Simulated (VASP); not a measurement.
# SbAs (R3m) in VASP: notebook, part 2 of 3

VASP 6.6.1.

**3. Relaxation of cell and atoms, PBEsol**

This run uses another cell than the first one, of 26.60 Å³/atom.

INCAR

```
ALGO = Normal
EDIFF = 1E-6
EDIFFG = -0.005
ENCUT = 600
GGA = PS
IBRION = 2
ISIF = 3
ISMEAR = 0
LASPH = True
LCHARG = False
LREAL = False
LWAVE = False
NELM = 100
NSW = 100
PREC = Accurate
SIGMA = 0.1
```

KPOINTS

```
k-points
0
Gamma
  12 12 12
```

POSCAR

```
SbAs
1.0
    2.0327141219      1.1735880455      3.7165943000
   -2.0327141219      1.1735880455      3.7165943000
    0.0000000000     -2.3471760909      3.7165943000
Sb As
1 1
Direct
    0.2290984100      0.2290984100      0.2290984100
    0.7708995900      0.7708995900      0.7708995900
```

Potentials or basis: VASP PAW PBE potentials, release 64 (Sb, As).

On the command line:

```
$ cat potpaw_PBE.64/Sb/POTCAR potpaw_PBE.64/As/POTCAR > POTCAR
$ mpirun -np 1 vasp_std > vasp.out
```

OUTCAR:

```text
EDIFF = 1E-6
   EDIFFG = -0.005
   ENCUT = 600
   GGA = PS
   IBRION = 2
   ISIF = 3
   ISMEAR = 0
   LASPH = True
   LREAL = False
   NELM = 100
   NSW = 100
   PREC = Accurate

 ion  position               nearest neighbor table
   1  0.229  0.229  0.229-   2 2.73   2 2.73   2 2.73   2 3.30   2 3.30   2 3.30
   2  0.771  0.771  0.771-   1 2.73   1 2.73   1 2.73   1 3.30   1 3.30   1 3.30

  LATTYP: Found a trigonal (rhomboedric) cell.
 ALAT       =     4.3957148216
 COS(alpha) =     0.5723154261

  Lattice vectors:

 A1 = (   2.0327141219,   1.1735880455,   3.7165943000)
 A2 = (  -2.0327141219,   1.1735880455,   3.7165943000)
 A3 = (   0.0000000000,  -2.3471760909,   3.7165943000)

Analysis of symmetry for initial positions (statically):
=====================================================================
 Subroutine PRICEL returns:
 Original cell was already a primitive cell.

 Routine SETGRP: Setting up the symmetry group for a
 trigonal (rhombohedral) supercell.

 Subroutine GETGRP returns: Found  6 space group operations
 (whereof  6 operations were pure point group operations)
 out of a pool of 12 trial point group operations.

The static configuration has the point symmetry C_3v.

Analysis of symmetry for dynamics (positions and initial velocities):
=====================================================================
 Subroutine PRICEL returns:
 Original cell was already a primitive cell.

 Routine SETGRP: Setting up the symmetry group for a
 trigonal (rhombohedral) supercell.

 Subroutine GETGRP returns: Found  6 space group operations
 (whereof  6 operations were pure point group operations)
 out of a pool of 12 trial point group operations.

The dynamic configuration has the point symmetry C_3v.

 Subroutine INISYM returns: Found  6 space group operations
 (whereof  6 operations are pure point group operations),
 and found     1 'primitive' translations

----------------------------------------------------------------------------------------

                                     Primitive cell

  volume of cell :      53.1972

  direct lattice vectors                    reciprocal lattice vectors
     2.032714122  1.173588046  3.716594300     0.245976547  0.142014625  0.089687845
    -2.032714122  1.173588046  3.716594300    -0.245976547  0.142014625  0.089687845
     0.000000000 -2.347176091  3.716594300     0.000000000 -0.284029251  0.089687845

  length of vectors
     4.395714822  4.395714822  4.395714822     0.297853193  0.297853193  0.297853193

  position of ions in fractional coordinates (direct lattice)
     0.229098410  0.229098410  0.229098410
     0.770899590  0.770899590  0.770899590

  ion indices of the primitive-cell ions
   primitive index   ion index
                 1           1
                 2           2

----------------------------------------------------------------------------------------

 KPOINTS: k-points

Automatic generation of k-mesh.
 Grid dimensions read from file:
 generate k-points for:   12   12   12

 Generating k-lattice:

  Cartesian coordinates                     Fractional coordinates (reciprocal lattice)
     0.020498046  0.011834552  0.007473987     0.083333333  0.000000000  0.000000000
    -0.020498046  0.011834552  0.007473987     0.000000000  0.083333333  0.000000000
     0.000000000 -0.023669104  0.007473987     0.000000000  0.000000000  0.083333333

  Length of vectors
     0.024821099  0.024821099  0.024821099
[... 55 lines left out ...]
   LREAL  =      F    real-space projection
   EDIFFG = -.5E-02   stopping-criterion for IOM
   NSW    =    100    number of steps for IOM
   IBRION =      2    ionic relax: 0-MD 1-quasi-New 2-CG
   NFREE  =      1    steps in history (QN), initial steepest desc. (CG)
   ISIF   =      3    stress and relaxation
   ISYM   =      2    0-nonsym 1-usesym 2-fastsym
   POTIM  = 0.5000    time-step for ionic-motion
   TEBEG  =    0.0;   TEEND  =   0.0 temperature during run
   PSTRESS=    0.0 pullay stress
   NELECT =      10.0000    total number of electrons
   NUPDOWN=      -1.0000    fix difference up-down
   EMIN   =  10.00;   EMAX   =-10.00  energy-range for DOS
   EFERMI =   0.00;   METHOD = LEGACY
   ISMEAR =     0;   SIGMA  =   0.10  broadening in eV -4-tet -1-fermi 0-gaus
   EFERMI_NEDOS =   21; number of points for ismear=-14 and -15
   IALGO  =     38    algorithm
   IMIX   =      4    mixing-type and parameters
     AMIX     =   0.40;   BMIX     =  1.00
     AMIX_MAG =   1.60;   BMIX_MAG =  1.00
  volume/ion in A,a.u.               =      26.60       179.50
  Fermi-wavevector in a.u.,A,eV,Ry     =   0.937804  1.772192 11.966000  0.879476
  Thomas-Fermi vector in A             =   2.064952
   LORBIT       =      0    0 simple, 1 ext, 2 COOP (PROOUT), +10 PAW based schemes
   GGA     = PS    functional components
   LHFCALC =     F    Hartree Fock is set to
   AEXX    =    0.0000 exact exchange contribution
   IVDW    =     0    specifies the selected vdW correction
   LEPSILON=     F    determine dielectric tensor
   LRPA    =     F    only Hartree local field effects (RPA)
 conjugate gradient relaxation of ions
 non-spin polarized calculation
 Gauss-broadening in eV      SIGMA  =   0.10
  energy-cutoff  :      600.00
  volume of cell :       53.20
 maximum number of plane-waves:      1809
   NGX = 17   NGY = 17   NGZ = 17

--------------------------------------- Ionic step        1  -------------------------------------------

 number of electron      10.0000000 magnetization

 Free energy of the ion-electron system (eV)
  ---------------------------------------------------
  ext. energy  EPLUGINS =         0.00000000
  ---------------------------------------------------
  free energy    TOTEN  =        -9.66041300 eV

  energy without entropy =       -9.65928686  energy(sigma->0) =       -9.65984993

------------------------ aborting loop because EDIFF is reached ----------------------------------------

  FORCE on cell =-STRESS in cart. coord.  units (eV):
  Direction    XX          YY          ZZ          XY          YZ          ZX
  --------------------------------------------------------------------------------------
  -------------------------------------------------------------------------------------
  Total       -0.3909460     -0.3909460     -0.6741678      0.0000000     -0.0000000      0.0000000
  in kB      -11.7744062    -11.7744062    -20.3044032      0.0000000     -0.0000000      0.0000000
  external PRESSURE =     -14.6177386 kB  Pullay stress =       0.0000000 kB
[... 89 lines left out ...]
  FREE ENERGIE OF THE ION-ELECTRON SYSTEM (eV)
  ---------------------------------------------------
  free  energy   TOTEN  =        -9.6723977845 eV

  energy  without entropy=       -9.6711741124  energy(sigma->0) =       -9.67178595

 E-fermi :   6.5814     XC(G=0):  -9.9958

 val. band max:        6.4879705140   @ k =   0.4167   0.3333   0.3333
 cond. band min:       6.6435374050   @ k =  -0.4167   0.0833  -0.0000
 fundamental gap:      0.1555668910
 Fermi energy:         6.5814316514

 k-point     1 :       0.0000    0.0000    0.0000
  band No.  band energies     occupation
      1      -7.2272      2.00000
      2       1.4333      2.00000
      3       4.4365      2.00000
      4       4.7209      2.00000
      5       4.7209      2.00000
      6       9.0835      0.00000
      7       9.7638      0.00000
      8       9.7638      0.00000
      9      12.2523      0.00000
[... 265 lines left out ...]
 k-point    24 :      -0.4167    0.1667   -0.0000
  band No.  band energies     occupation
      1      -4.7417      2.00000
      2      -3.2758      2.00000
      3       2.5978      2.00000
      4       4.1762      2.00000
      5       4.8646      2.00000
      6       7.5984      0.00000
      7       8.0505      0.00000
      8      10.0386      0.00000
      9      13.7922      0.00000

 [... further k-points ...]

[... ionic steps 4 to 12 ...]

--------------------------------------- Ionic step       13  -------------------------------------------

 number of electron      10.0000000 magnetization

------------------------ aborting loop because EDIFF is reached ----------------------------------------
[... 67 lines left out ...]
--------------------------------------- Ionic step       15  -------------------------------------------

 number of electron      10.0000000 magnetization

 Free energy of the ion-electron system (eV)
  ---------------------------------------------------
  ext. energy  EPLUGINS =         0.00000000
  ---------------------------------------------------
  free energy    TOTEN  =        -9.69285679 eV

  energy without entropy =       -9.69224757  energy(sigma->0) =       -9.69255218

 E-fermi :   6.6498     XC(G=0): -10.0197

 val. band max:        6.5283293445   @ k =   0.4167   0.0833   0.0833
 cond. band min:       6.7123434259   @ k =   0.3333   0.1667   0.1667
 fundamental gap:      0.1840140815
 Fermi energy:         6.6497919707

 k-point     1 :       0.0000    0.0000    0.0000
  band No.  band energies     occupation
      1      -7.2063      2.00000
      2       1.5421      2.00000
      3       4.5498      2.00000
      4       4.7439      2.00000
      5       4.7439      2.00000
      6       9.1520      0.00000
      7       9.8447      0.00000
      8       9.8447      0.00000
      9      12.2853      0.00000
[... 305 lines left out ...]
  FREE ENERGIE OF THE ION-ELECTRON SYSTEM (eV)
  ---------------------------------------------------
  free  energy   TOTEN  =        -9.6928567861 eV

  energy  without entropy=       -9.6922475665  energy(sigma->0) =       -9.69255218

 reached required accuracy - stopping structural energy minimisation
```

CONTCAR:

```text
SbAs
   1.00000000000000
     2.0310498165887294    1.1726271583785262    3.5015157037493636
    -2.0310498165887294    1.1726271583785262    3.5015157037493636
     0.0000000000000000   -2.3452543166630244    3.5015157037511981
  Sb              As
     1     1
Direct
     0.2341721231513804    0.2341721231513804    0.2341721231513798
     0.7658258768486174    0.7658258768486174    0.7658258768486180

  0.00000000E+00  0.00000000E+00  0.00000000E+00
  0.00000000E+00  0.00000000E+00  0.00000000E+00
```

It took 4.6 min on 1 thread of Intel Xeon 6975P-C (Granite Rapids), shared host; peak memory 0.31 GiB.

Results:

```yaml
Free_energy: -9.6929 eV
Relaxed_volume: 25.02 Å³/atom
Relaxed_cell: a = 4.214 Å, b = 4.214 Å, c = 4.214 Å, α = 57.62°, β = 57.62°, γ = 57.62°
Space_group_after_relaxing_to_0.1_Å: R3m (No. 160)
Energy_gained_by_relaxing: 16.2 meV/atom
Ionic_steps: 15
Pressure_after_relaxing: 0.0 GPa
Band_gap_on_the_k_mesh: zero (bands 5 and 6 overlap by 0.19 eV)
```

Step by step:
```
step  energy change (eV)  largest force (eV/Å)  pressure (GPa)  volume (Å³)
   1              0.0000                0.1658           -1.46        53.20
   2             -0.0119                0.3064            0.41        51.35
   3             -0.0120                0.3229            0.64        51.14
   4             -0.0220                0.2007            0.53        50.67
   5             -0.0291                0.0913            0.65        49.24
   6             -0.0306                0.0152            0.54        49.65
   7             -0.0317                0.0553           -0.38        50.32
   8             -0.0318                0.0468           -0.18        50.17
   9             -0.0324                0.0053           -0.06        50.12
  10             -0.0324                0.0099           -0.02        50.11
  11             -0.0324                0.0109           -0.02        50.11
  12             -0.0324                0.0088            0.00        50.08
  13             -0.0324                0.0041            0.04        50.02
  14             -0.0324                0.0064           -0.05        50.06
  15             -0.0324                0.0008           -0.01        50.04
```

Final structure:
```
CELL_PARAMETERS angstrom
2.03105 1.17263 3.50152
-2.03105 1.17263 3.50152
0.00000 -2.34525 3.50152
ATOMIC_POSITIONS crystal
Sb 0.23417 0.23417 0.23417
As 0.76583 0.76583 0.76583
```

Caveat: the PAW data sets were made with another functional, which shifts forces and pressure a little; spin-orbit coupling is left out, which moves the levels of the heavy elements.

[end of part 2 of 3]
